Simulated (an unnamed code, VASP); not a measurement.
# Cross-check of P2O5 (Pnma) between VASP and the unnamed code

Aim: how closely do two programs agree when they are given the same cell, functional and k mesh? Of the first pair: The structure shown is the start of the unnamed-code relaxation below; VASP solves that cell, so the two are compared at the walk's first step.

Program: the unnamed code. Level of theory: plane waves, with VASP 6.6.1 beside it; PBEsol. Results are calculated unless marked as measured.

**1. Starting point**

Symmetry: Pnma, No. 62, orthorhombic system. Conventional cell: a = 9.192 Å, b = 4.890 Å, c = 7.207 Å, α = 90.00°, β = 90.00°, γ = 90.00°. Nearest to P lie 4 O at 1.44 to 1.57 Å. Nearest to P lie 4 O at 1.45 to 1.57 Å. O has 2 P at 1.57 Å nearest. O has 1 P at 1.44 Å nearest. Nearest to O lie 1 P at 1.45 Å. O has 2 P at 1.56 to 1.57 Å nearest. Farther neighbours and most contacts between anions are not listed.

**2. The unnamed code: relaxation, PBEsol**

The unnamed code runs on its PAW soft_1 files.

The two programs are compared at the cell with which this relaxation starts, whose forces are those of its first step.

input.yaml reads:

```yaml
crystal:
  lattice:
    - [9.1915943, 0.0, 0.0]
    - [0.0, 4.8899916, 0.0]
    - [0.0, 0.0, 7.2067645]
  atoms:
    - { symbol: P, position: [0.24540189, 0.25, 0.71472182] }
    - { symbol: P, position: [0.75459811, 0.75, 0.28527818] }
    - { symbol: P, position: [0.25459811, 0.75, 0.21472182] }
    - { symbol: P, position: [0.74540189, 0.25, 0.78527818] }
    - { symbol: P, position: [0.4016039, 0.25, 0.35021565] }
    - { symbol: P, position: [0.5983961, 0.75, 0.64978435] }
    - { symbol: P, position: [0.0983961, 0.75, 0.85021565] }
    - { symbol: P, position: [0.9016039, 0.25, 0.14978435] }
    - { symbol: O, position: [0.27878196, 0.25, 0.50075015] }
    - { symbol: O, position: [0.72121804, 0.75, 0.49924985] }
    - { symbol: O, position: [0.22121804, 0.75, 0.00075015] }
    - { symbol: O, position: [0.77878196, 0.25, 0.99924985] }
    - { symbol: O, position: [0.36449643, 0.25, 0.84455925] }
    - { symbol: O, position: [0.63550357, 0.75, 0.15544075] }
    - { symbol: O, position: [0.13550357, 0.75, 0.34455925] }
    - { symbol: O, position: [0.86449643, 0.25, 0.65544075] }
    - { symbol: O, position: [0.55232307, 0.25, 0.41037825] }
    - { symbol: O, position: [0.44767693, 0.75, 0.58962175] }
    - { symbol: O, position: [0.94767693, 0.75, 0.91037825] }
    - { symbol: O, position: [0.05232307, 0.25, 0.08962175] }
    - { symbol: O, position: [0.1389772, 0.99853506, 0.72362422] }
    - { symbol: O, position: [0.8610228, 0.49853506, 0.27637578] }
    - { symbol: O, position: [0.3610228, 0.00146494, 0.22362422] }
    - { symbol: O, position: [0.6389772, 0.50146494, 0.77637578] }
    - { symbol: O, position: [0.8610228, 0.00146494, 0.27637578] }
    - { symbol: O, position: [0.1389772, 0.50146494, 0.72362422] }
    - { symbol: O, position: [0.6389772, 0.99853506, 0.77637578] }
    - { symbol: O, position: [0.3610228, 0.49853506, 0.22362422] }
basis:
  ecutwfc: 420
  xc_grid: 2
hamiltonian:
  xc: pbesol
  pseudopotentials: { kind: paw, paw: { folder: soft_1 }, xc_functional: pbe }
kpoints:
  mp_grid: { grid: [3, 6, 4] }
scf:
  occupations: { method: fermi_dirac, width: 0.01 }
  max_iter: 150
output:
  forces: true
  stress: true
relax:
  f_tol: 0.01
  max_steps: 60
  cell: {}
checkpoint:
  write: "../pbesol.run"
  compress: false
  write_wavefunctions: false
  write_every: 100000
```

Run with:

```sh
dft run input.yaml --threads 4 --pin off --max-ram 6594MiB --backend cpu --events-out ev --progress --plain --runs-dir out
```

Numbers of over 12 decimals in the logs are rounded to 6 here.

The log of the run:

```text
Engine: dft, x86_64-unknown-linux-gnu
Pseudopotentials: kind: paw
Pseudopotential: P, paw, valence charge 5, recommended cutoff 420 eV (normal), soft_1/P.paw
Pseudopotential: O, paw, valence charge 6, recommended cutoff 420 eV (normal), soft_1/O.paw
Functional definition: PBEsol
  exchange = pbesol_x
  correlation = pbesol_c
Crystal: 28 atoms, lattice volume = 323.921 Å³
Basis set: ecut = 420 eV, 6343 PW (Γ), exchange–correlation on 128×72×100 points (8 copies of the dense FFT grid, shifted against one another)
Bands: 108, of which v1, the nominal top of the filled ones, is band 80 counted from 1 (79 counted from 0)
Symmetry: 8 space group operations
Space group: Pnma (ITA 62), of the structure as read, at distance tolerance 6.9e-5 Å
k-points: 24 of 72
Non-local potential: P, projectors of the file, l = 0: 2, l = 1: 2, l = 2: 1
Non-local potential: O, projectors of the file, l = 0: 2, l = 1: 2, l = 2: 1
PAW form: soft (Blöchl's): semilocal exchange-correlation on the pseudo side does not see the compensation charge
PAW frozen core: P, regenerated for the run's functional, and the local potential with it (the file was generated under x = pbe(κ = 0.804, μ = 0.219515), c = pbe(β = 0.066725))
PAW frozen core: O, regenerated for the run's functional, and the local potential with it (the file was generated under x = pbe(κ = 0.804, μ = 0.219515), c = pbe(β = 0.066725))
PAW one-centre angular grid: P, 110 points (default); XC on 64 Gauss nodes
PAW one-centre angular grid: O, 110 points (default); XC on 64 Gauss nodes
Initial density: superposition of atomic densities (chi_scale 0.1, normalization cell, long waves kept (reshape's long-wave potential 0.11 eV rms))
Initial wavefunctions: pseudopotential atomic-orbital guess
Functional: x = pbesol(κ = 0.804, μ = 0.123457), c = pbesol(β = 0.046)
SCF iter   1: F=—  HF=-17155.728999 eV  |F-HF|=—  |Δ(HF+E_count)|=         —  Δρ=1.29e-1  dr2=4.60e1  ethr=3.10e-3  ⟨swp⟩=8.1  Hψ=13623  notcnv=0  defer=216
preconditioner: auto → Resta (q_TF=auto, 2.426 Å⁻¹)  ε∞=3.1  [insulator: Δε(μ)=7.063 eV  Ē_g=18.007 eV  σ=0.010 eV  W_gap=1.00  n_scr=76 (ndim 8)  ℏωp=26.1 eV  f_vac=0.056  D(μ)=0.00/eV (n_scr^D=0)  ε∞_Penn≈3.1]
SCF iter   2: F=—  HF=-17143.335665 eV  |F-HF|=—  |Δ(HF+E_count)|=    1.24e1  Δρ=4.77e-2  dr2=3.13e0  ethr=3.10e-3  ⟨swp⟩=4.0  Hψ=5346  notcnv=0  defer=526
SCF iter   3: F=—  HF=-17142.742609 eV  |F-HF|=—  |Δ(HF+E_count)|=   5.93e-1  Δρ=2.24e-2  dr2=9.37e-1  ethr=1.95e-3  ⟨swp⟩=2.0  Hψ=3172  notcnv=0  defer=526
SCF iter   4: F=—  HF=-17142.621179 eV  |F-HF|=—  |Δ(HF+E_count)|=   1.21e-1  Δρ=9.03e-3  dr2=1.75e-1  ethr=5.86e-4  ⟨swp⟩=3.7  Hψ=4027  notcnv=0  defer=526
SCF iter   5: F=—  HF=-17142.590946 eV  |F-HF|=—  |Δ(HF+E_count)|=   3.02e-2  Δρ=1.62e-3  dr2=5.68e-3  ethr=1.09e-4  ⟨swp⟩=3.8  Hψ=5773  notcnv=0  defer=527
SCF iter   6: F=—  HF=-17142.597892 eV  |F-HF|=—  |Δ(HF+E_count)|=   6.95e-3  Δρ=6.43e-4  dr2=1.08e-3  ethr=3.55e-6  ⟨swp⟩=3.1  Hψ=4039  notcnv=0  defer=527
SCF iter   7: F=—  HF=-17142.597895 eV  |F-HF|=—  |Δ(HF+E_count)|=   3.56e-6  Δρ=2.21e-4  dr2=1.30e-4  ethr=6.74e-7  ⟨swp⟩=2.9  Hψ=3902  notcnv=0  defer=527
SCF iter   8: F=—  HF=-17142.597998 eV  |F-HF|=—  |Δ(HF+E_count)|=   1.03e-4  Δρ=8.45e-5  dr2=2.23e-5  ethr=8.11e-8  ⟨swp⟩=2.8  Hψ=3820  notcnv=0  defer=527
SCF iter   9: F=—  HF=-17142.597815 eV  |F-HF|=—  |Δ(HF+E_count)|=   1.83e-4  Δρ=2.32e-5  dr2=2.28e-6  ethr=1.39e-8  ⟨swp⟩=3.3  Hψ=5012  notcnv=0  defer=527
SCF iter  10: F=—  HF=-17142.597821 eV  |F-HF|=—  |Δ(HF+E_count)|=   5.82e-6  Δρ=1.74e-5  dr2=7.46e-7  ethr=1.43e-9  ⟨swp⟩=2.0  Hψ=3958  notcnv=0  defer=527
SCF iter  11: F=-17142.597821 eV  HF=-17142.597821 eV  |F-HF|=9.75e-9  |Δ(HF+E_count)|=   1.77e-7  Δρ=3.28e-6  dr2=3.11e-8  ethr=6.25e-11  ⟨swp⟩=5.0  Hψ=11520  notcnv=0
SCF 1 converged in 11 iterations: F = -17142.597821 eV  dr2 = 3.11e-8
  greatest PAW one-centre occupation: 0.878 electrons in one spin orbital (limit 2), on the O atom at site 15 (counted from 0), in its partial waves of l = 0
relax step   1: F+E_penalty+E_count = -17142.59782110 eV  Δ(F+E_penalty+E_count) = +0.000e0 eV  max|allowed force component| = 7.066e-1 eV/Å  Δτ_max = 0.0000 Å  P = +5.440 GPa  Ω = 323.921 Å³  (11 SCF iters, dr2 threshold 1.00e-7 eV, accepted)
[...]
relax step  12: F+E_penalty+E_count = -17142.77193578 eV  Δ(F+E_penalty+E_count) = -4.849e-5 eV  max|allowed force component| = 8.505e-3 eV/Å  Δτ_max = 0.0037 Å  P = -0.003 GPa  Ω = 334.865 Å³  energy of the carried Pulay correction = -6.001e-3 eV  (6 SCF iters, dr2 threshold 2.04e-8 eV, accepted)
[...]
relax step  13: F+E_penalty+E_count = -17142.77776969 eV  Δ(F+E_penalty+E_count) = -5.834e-3 eV  max|allowed force component| = 8.517e-3 eV/Å  Δτ_max = 0.0000 Å  P = +0.012 GPa  Ω = 334.865 Å³  stress off target by 2.56e-2 GPa  SCF on the basis re-selected at this cell (its energy is not comparable with the rows above)  (6 SCF iters)
basis re-selected at this cell: Δ(F+E_penalty+E_count) = -5.834e-3 eV, ΔP = +0.015 GPa vs the last step (what re-selecting the basis moved, of the pressure what is left beyond the Pulay correction that the steps carried, after the strain that the cell walked since its last selection, with what the two solves' SCF thresholds leave and, on support functions, any second-order correction that the steps lacked; it is no m [...]
SCF converged after 6 iterations
Free energy (F): -17142.777770 eV
Harris-Foulkes:  -17142.777770 eV  (|F-HF|=4.73e-11)
Internal energy: -17142.777770 eV  (E = F + TS)
E sigma→0 (E₀):  -17142.777770 eV
Fermi energy:    5.637105 eV
--- Per-component energies (eV) ---
  E_band       = -775.517107
  E_kinetic    = 4019.857261
  E_local      = -9925.466122  (includes V_loc(G=0)·N_el)
  E_nonlocal   = 1291.169050
  E_hartree    = 3548.671029
  E_xc         = -2003.064473
  E_vxc        = -2317.336931  (∫ρ·V_xc dr)
  E_paw        = -7494.079181  (= ΣΔE_a)
  E_vpaw       = -941.098403  (= ΣTr[D̂ρ^β])
  E_aug_tail   = 0.015687  (compensation charges beyond the density's cutoff)
  E_ewald      = -6580.955548
  E_core_change = 1.074527  (= ΣΔE_core)
  E_smearing   = -0.000000  (= −TS)
  E_closure    = -0.000000  (closes the sum)
  Σ components = -17142.777770   (vs F -17142.777770, Δ=0.00e0)
--- Forces (eV/Å), atoms counted from 1 ---
  atom   1  P      0.00851728     0.00000000     0.00743258
  atom   2  P     -0.00851728    -0.00000000    -0.00743258
  atom   3  P     -0.00851728     0.00000000     0.00743258
  atom   4  P      0.00851728    -0.00000000    -0.00743258
  atom   5  P     -0.00372772    -0.00000000    -0.00059716
  atom   6  P      0.00372772     0.00000000     0.00059716
  atom   7  P      0.00372772    -0.00000000    -0.00059716
  atom   8  P     -0.00372772     0.00000000     0.00059716
  atom   9  O     -0.00003421    -0.00000000    -0.00713585
  atom  10  O      0.00003421     0.00000000     0.00713585
  atom  11  O      0.00003421    -0.00000000    -0.00713585
  atom  12  O     -0.00003421     0.00000000     0.00713585
  atom  13  O     -0.00186794    -0.00000000    -0.00061793
  atom  14  O      0.00186794     0.00000000     0.00061793
  atom  15  O      0.00186794     0.00000000    -0.00061793
  atom  16  O     -0.00186794     0.00000000     0.00061793
  atom  17  O     -0.00064585    -0.00000000     0.00084636
  atom  18  O      0.00064585     0.00000000    -0.00084636
  atom  19  O      0.00064585    -0.00000000     0.00084636
  atom  20  O     -0.00064585     0.00000000    -0.00084636
  atom  21  O     -0.00353040    -0.00326696     0.00005501
  atom  22  O      0.00353040    -0.00326696    -0.00005501
  atom  23  O      0.00353040     0.00326696     0.00005501
  atom  24  O     -0.00353040     0.00326696    -0.00005501
  atom  25  O      0.00353040     0.00326696    -0.00005501
  atom  26  O     -0.00353040     0.00326696     0.00005501
  atom  27  O     -0.00353040    -0.00326696    -0.00005501
  atom  28  O      0.00353040    -0.00326696     0.00005501
  max |Σ_I F_I| component: 2.17e-18 eV/Å
--- Stress (GPa, compression-positive) ---
        0.025633      -0.000000      -0.000000
       -0.000000      -0.007898       0.000000
       -0.000000       0.000000       0.018279
  P = ⅓ Tr σ = 0.0120 GPa (0.120 kbar)
--- Relaxed structure (11 steps of the walk, 11 accepted, 2 SCFs on fresh bases) ---
  F+E_penalty+E_count = -17142.77776969 eV   max|allowed force component| = 8.517e-3 eV/Å   (the final SCF, on the basis selected at the relaxed cell)
  cell:  # Å, volume = 334.8648 Å³
    - [9.365480, 0, 0]
    - [0, 4.912469, 0]
    - [0, 0, 7.278462]
  atoms:
    - { symbol: P, position: [0.244978, 0.250000, 0.714575] }
    - { symbol: P, position: [0.755022, 0.750000, 0.285425] }
    - { symbol: P, position: [0.255022, 0.750000, 0.214575] }
    - { symbol: P, position: [0.744978, 0.250000, 0.785425] }
    - { symbol: P, position: [0.399661, 0.250000, 0.352642] }
    - { symbol: P, position: [0.600339, 0.750000, 0.647358] }
    - { symbol: P, position: [0.100339, 0.750000, 0.852642] }
    - { symbol: P, position: [0.899661, 0.250000, 0.147358] }
    - { symbol: O, position: [0.274983, 0.250000, 0.499200] }
    - { symbol: O, position: [0.725017, 0.750000, 0.500800] }
    - { symbol: O, position: [0.225017, 0.750000, -0.000800013] }
    - { symbol: O, position: [0.774983, 0.250000, 1.000800] }
    - { symbol: O, position: [0.364146, 0.250000, 0.842080] }
    - { symbol: O, position: [0.635854, 0.750000, 0.157920] }
    - { symbol: O, position: [0.135854, 0.750000, 0.342080] }
    - { symbol: O, position: [0.864146, 0.250000, 0.657920] }
    - { symbol: O, position: [0.548369, 0.250000, 0.413717] }
    - { symbol: O, position: [0.451631, 0.750000, 0.586283] }
    - { symbol: O, position: [0.951631, 0.750000, 0.913717] }
    - { symbol: O, position: [0.048369, 0.250000, 0.086283] }
    - { symbol: O, position: [0.138799, 0.998264, 0.723086] }
    - { symbol: O, position: [0.861201, 0.498264, 0.276914] }
    - { symbol: O, position: [0.361201, 0.00173578, 0.223086] }
    - { symbol: O, position: [0.638799, 0.501736, 0.776914] }
    - { symbol: O, position: [0.861201, 0.00173578, 0.276914] }
    - { symbol: O, position: [0.138799, 0.501736, 0.723086] }
    - { symbol: O, position: [0.638799, 0.998264, 0.776914] }
    - { symbol: O, position: [0.361201, 0.498264, 0.223086] }
```

Run time: 2.3 min. Hardware: 4 threads of Intel Xeon Platinum 8375C at 2.90GHz (Ice Lake), shared host; peak memory 1.5 GiB.

(Part 1 of 3 ends here.)

[Lines on the potential files, build, host, timing and source positions are cut from VASP's logs without a mark.]

[Logs are printed without paths, hosts, clocks, repeated set-up lines and the standing remarks that a program may print on its own settings, such as how far it seeks lower states.]

[Hosts, paths, dates, database ids (printed as entryN), source tags and the programs' standing remarks are cut or masked in the printed files.]

[VASP runs that did not converge can be left out without a line of their own.]
